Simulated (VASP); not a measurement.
# SrIr2 (P6/mmm) in VASP: notebook, part 2 of 2

VASP 6.6.1.

### Step 4. Single point, PBE

Contents of INCAR:

```
PREC = Accurate
ENCUT = 520
EDIFF = 1E-6
ISMEAR = 0
SIGMA = 0.1
LREAL = False
LASPH = True
NELM = 100
ALGO = Normal
ISIF = 2
LWAVE = False
LCHARG = False
GGA = PE
NBANDS = 21
```

Contents of KPOINTS:

```
regular mesh
0
Gamma
  6 6 4
```

Contents of POSCAR:

```
SrIr2
1.0
    4.2361969327     -0.0000000036      0.0000000000
   -2.1180984632      3.6686541610      0.0000000000
    0.0000000000      0.0000000000      4.6679324025
Sr Ir
1 2
Direct
    0.0000000000      0.0000000000      0.0000000000
    0.6666666667      0.3333333333      0.5000022293
    0.3333333333      0.6666666667      0.4999977707
```

Potentials or basis: VASP PAW PBE potentials, release 64 (Sr_sv, Ir).

Launch:

```bash
$ cat potpaw_PBE.64/Sr_sv/POTCAR potpaw_PBE.64/Ir/POTCAR > POTCAR
$ mpirun -np 1 vasp_std > vasp.out
```

OUTCAR:

```text
PREC = Accurate
   ENCUT = 520
   EDIFF = 1E-6
   ISMEAR = 0
   LREAL = False
   LASPH = True
   NELM = 100
   ISIF = 2
   GGA = PE

 ion  position               nearest neighbor table
   1  0.000  0.000  0.000-   2 3.38   3 3.38   2 3.38   3 3.38   2 3.38   3 3.38   2 3.38   3 3.38
                             2 3.38   3 3.38   2 3.38   3 3.38
   2  0.667  0.333  0.500-   3 2.45   3 2.45   3 2.45   1 3.38   1 3.38   1 3.38   1 3.38   1 3.38
                             1 3.38
   3  0.333  0.667  0.500-   2 2.45   2 2.45   2 2.45   1 3.38   1 3.38   1 3.38   1 3.38   1 3.38
                             1 3.38

  LATTYP: Found a hexagonal cell.
 ALAT       =     4.2361969327
 C/A-ratio  =     1.1019158166

  Lattice vectors:

 A1 = (   4.2361969327,  -0.0000000036,   0.0000000000)
 A2 = (  -2.1180984632,   3.6686541610,   0.0000000000)
 A3 = (   0.0000000000,   0.0000000000,   4.6679324025)

Analysis of symmetry for initial positions (statically):
=====================================================================
 Subroutine PRICEL returns:
 Original cell was already a primitive cell.

 Routine SETGRP: Setting up the symmetry group for a
 hexagonal supercell.

 Subroutine GETGRP returns: Found 24 space group operations
 (whereof 24 operations were pure point group operations)
 out of a pool of 24 trial point group operations.

The static configuration has the point symmetry D_6h.

Analysis of symmetry for dynamics (positions and initial velocities):
=====================================================================
 Subroutine PRICEL returns:
 Original cell was already a primitive cell.

 Routine SETGRP: Setting up the symmetry group for a
 hexagonal supercell.

 Subroutine GETGRP returns: Found 24 space group operations
 (whereof 24 operations were pure point group operations)
 out of a pool of 24 trial point group operations.

The dynamic configuration has the point symmetry D_6h.

[... 112 lines left out ...]
   EFERMI_NEDOS =   21; number of points for ismear=-14 and -15
   IALGO  =     38    algorithm
   IMIX   =      4    mixing-type and parameters
     AMIX     =   0.40;   BMIX     =  1.00
     AMIX_MAG =   1.60;   BMIX_MAG =  1.00
  volume/ion in A,a.u.               =      24.18       163.19
  Fermi-wavevector in a.u.,A,eV,Ry     =   1.191951  2.252461 19.330434  1.420747
  Thomas-Fermi vector in A             =   2.328001
   LORBIT       =      0    0 simple, 1 ext, 2 COOP (PROOUT), +10 PAW based schemes
   GGA     = PE    functional components
   LHFCALC =     F    Hartree Fock is set to
   AEXX    =    0.0000 exact exchange contribution
   IVDW    =     0    specifies the selected vdW correction
   LEPSILON=     F    determine dielectric tensor
   LRPA    =     F    only Hartree local field effects (RPA)
 non-spin polarized calculation
 Gauss-broadening in eV      SIGMA  =   0.10
  energy-cutoff  :      520.00
  volume of cell :       72.54
 maximum number of plane-waves:      1974
 NGX is ok and might be reduce to    32
   NGX = 15   NGY = 15   NGZ = 17

 number of electron      27.9999997 magnetization

 Free energy of the ion-electron system (eV)
  ---------------------------------------------------
  ext. energy  EPLUGINS =         0.00000000
  ---------------------------------------------------
  free energy    TOTEN  =       -19.74636485 eV

  energy without entropy =      -19.71205292  energy(sigma->0) =      -19.72920888

 E-fermi :   4.2811     XC(G=0): -10.4698

 val. band max:        4.2758359355   @ k =   0.1667   0.1667   0.0000
 cond. band min:       4.2863933495   @ k =   0.1667   0.1667   0.5000
 fundamental gap:      0.0105574140
 Fermi energy:         4.2811495568

 k-point     1 :       0.0000    0.0000    0.0000
  band No.  band energies     occupation
      1     -30.3365      2.00000
      2     -12.3422      2.00000
      3     -12.3422      2.00000
      4     -12.3235      2.00000
      5      -2.6975      2.00000
      6       0.3990      2.00000
[... 493 lines left out ...]
     20      10.3455      0.00000
     21      11.3119      0.00000

------------------------ aborting loop because EDIFF is reached ----------------------------------------

  FORCE on cell =-STRESS in cart. coord.  units (eV):
  Direction    XX          YY          ZZ          XY          YZ          ZX
  --------------------------------------------------------------------------------------
  -------------------------------------------------------------------------------------
  Total       -0.0356525     -0.0356525      0.0203626     -0.0000000      0.0000000     -0.0000000
  in kB       -0.7873957     -0.7873957      0.4497129     -0.0000000      0.0000000     -0.0000000
  external PRESSURE =      -0.3750262 kB  Pullay stress =       0.0000000 kB

 VOLUME and BASIS-vectors are now :
 -----------------------------------------------------------------------------
  energy-cutoff  :      520.00
  volume of cell :       72.54
      direct lattice vectors                 reciprocal lattice vectors
     4.236196933 -0.000000004  0.000000000     0.236060791  0.136289761  0.000000000
    -2.118098463  3.668654161  0.000000000     0.000000000  0.272579523  0.000000000
     0.000000000  0.000000000  4.667932402     0.000000000  0.000000000  0.214227610

 POSITION                                       TOTAL-FORCE (eV/Angst)
 -----------------------------------------------------------------------------------
      0.00000      0.00000      0.00000         0.000000     -0.000000      0.000000
      2.11810      1.22288      2.33398        -0.000000      0.000000      0.000000
      0.00000      2.44577      2.33396         0.000000     -0.000000     -0.000000
 -----------------------------------------------------------------------------------
    total drift:                               -0.000000      0.000000      0.000000

  FREE ENERGIE OF THE ION-ELECTRON SYSTEM (eV)
  ---------------------------------------------------
  free  energy   TOTEN  =       -19.7463648453 eV

  energy  without entropy=      -19.7120529190  energy(sigma->0) =      -19.72920888
```

OSZICAR:

```text
N       E                     dE             d eps       ncg     rms          rms(c)
DAV:   1     0.226878270976E+03    0.22688E+03   -0.12706E+04   882   0.127E+03
DAV:   2    -0.586365599884E+01   -0.23274E+03   -0.21731E+03   890   0.341E+02
DAV:   3    -0.202363628237E+02   -0.14373E+02   -0.13771E+02  1123   0.820E+01
DAV:   4    -0.209745100403E+02   -0.73815E+00   -0.73532E+00  1516   0.168E+01
DAV:   5    -0.209834044314E+02   -0.88944E-02   -0.88885E-02  1115   0.143E+00    0.277E+01
DAV:   6    -0.199169378585E+02    0.10665E+01   -0.58502E+00  1212   0.189E+01    0.797E+00
DAV:   7    -0.197862120847E+02    0.13073E+00   -0.54536E-01  1117   0.564E+00    0.522E+00
DAV:   8    -0.197469986782E+02    0.39213E-01   -0.66596E-02  1223   0.225E+00    0.137E+00
DAV:   9    -0.197460081925E+02    0.99049E-03   -0.58387E-03  1332   0.558E-01    0.310E-01
DAV:  10    -0.197463272444E+02   -0.31905E-03   -0.33199E-04  1163   0.111E-01    0.670E-02
DAV:  11    -0.197463620859E+02   -0.34841E-04   -0.32557E-05  1192   0.343E-02    0.159E-02
DAV:  12    -0.197463640727E+02   -0.19868E-05   -0.27523E-06   886   0.122E-02    0.386E-03
DAV:  13    -0.197463648453E+02   -0.77261E-06   -0.10118E-06   849   0.619E-03
   1 F= -.19746365E+02 E0= -.19729209E+02  d E =-.343119E-01
```

It took 14 s on 1 thread of Intel Xeon 6975P-C (Granite Rapids), shared host; peak memory 0.19 GiB.

What came out:

```
Free energy            : -19.7464 eV
Pressure               : 0.0 GPa
Band gap on the k mesh : zero (bands 14 and 15 overlap by 0.95 eV)
```

Levels at points of the mesh, in eV from the Fermi level:
```tsv
k point	band 11	band 12	band 13	band 14	band 15	band 16	band 17	band 18
(0.00, 0.00, 0.00)	-2.62	-2.62	-0.74	-0.68	-0.68	2.49	3.38	3.40
(0.50, 0.00, 0.00)	-2.56	-1.71	-1.70	0.26	0.51	2.14	3.28	3.65
(0.00, 0.00, 0.50)	-2.75	-2.47	-1.89	-0.39	-0.39	-0.34	4.86	5.02
(0.50, 0.00, 0.50)	-1.64	-1.20	-1.09	0.17	0.55	1.66	1.95	2.21
```

Caveat: spin-orbit coupling is left out, which moves the levels of the heavy elements.

### Step 5. Overview

```tsv
task	cell	k mesh	cutoff (eV)	gap on the mesh (eV)	pressure (GPa)
single point	a = 4.231, b = 4.231, c = 4.685 Å, angles 90.0, 90.0, 120.0°, 3 atoms	12 × 12 × 10	520	none	-0.1
relaxation of cell and atoms	relaxed from a = 4.236, b = 4.236, c = 4.668 Å, angles 90.0, 90.0, 120.0°, 3 atoms	12 × 12 × 10	600	none	0.0
single point	a = 4.236, b = 4.236, c = 4.668 Å, angles 90.0, 90.0, 120.0°, 3 atoms	6 × 6 × 4	520	none	0.0
```

Alike in all rows: level PBE; potentials or basis VASP PAW PBE potentials, release 64 (Sr_sv, Ir); no spin polarisation; smearing gaussian 0.1 eV.

Caveats: spin-orbit coupling is left out, which moves the levels of the heavy elements.

Total energies depend on the potentials used, so only differences within one code and one set of settings carry meaning.

The gap in the log of VASP goes by the Fermi energy; the results here count the filled bands.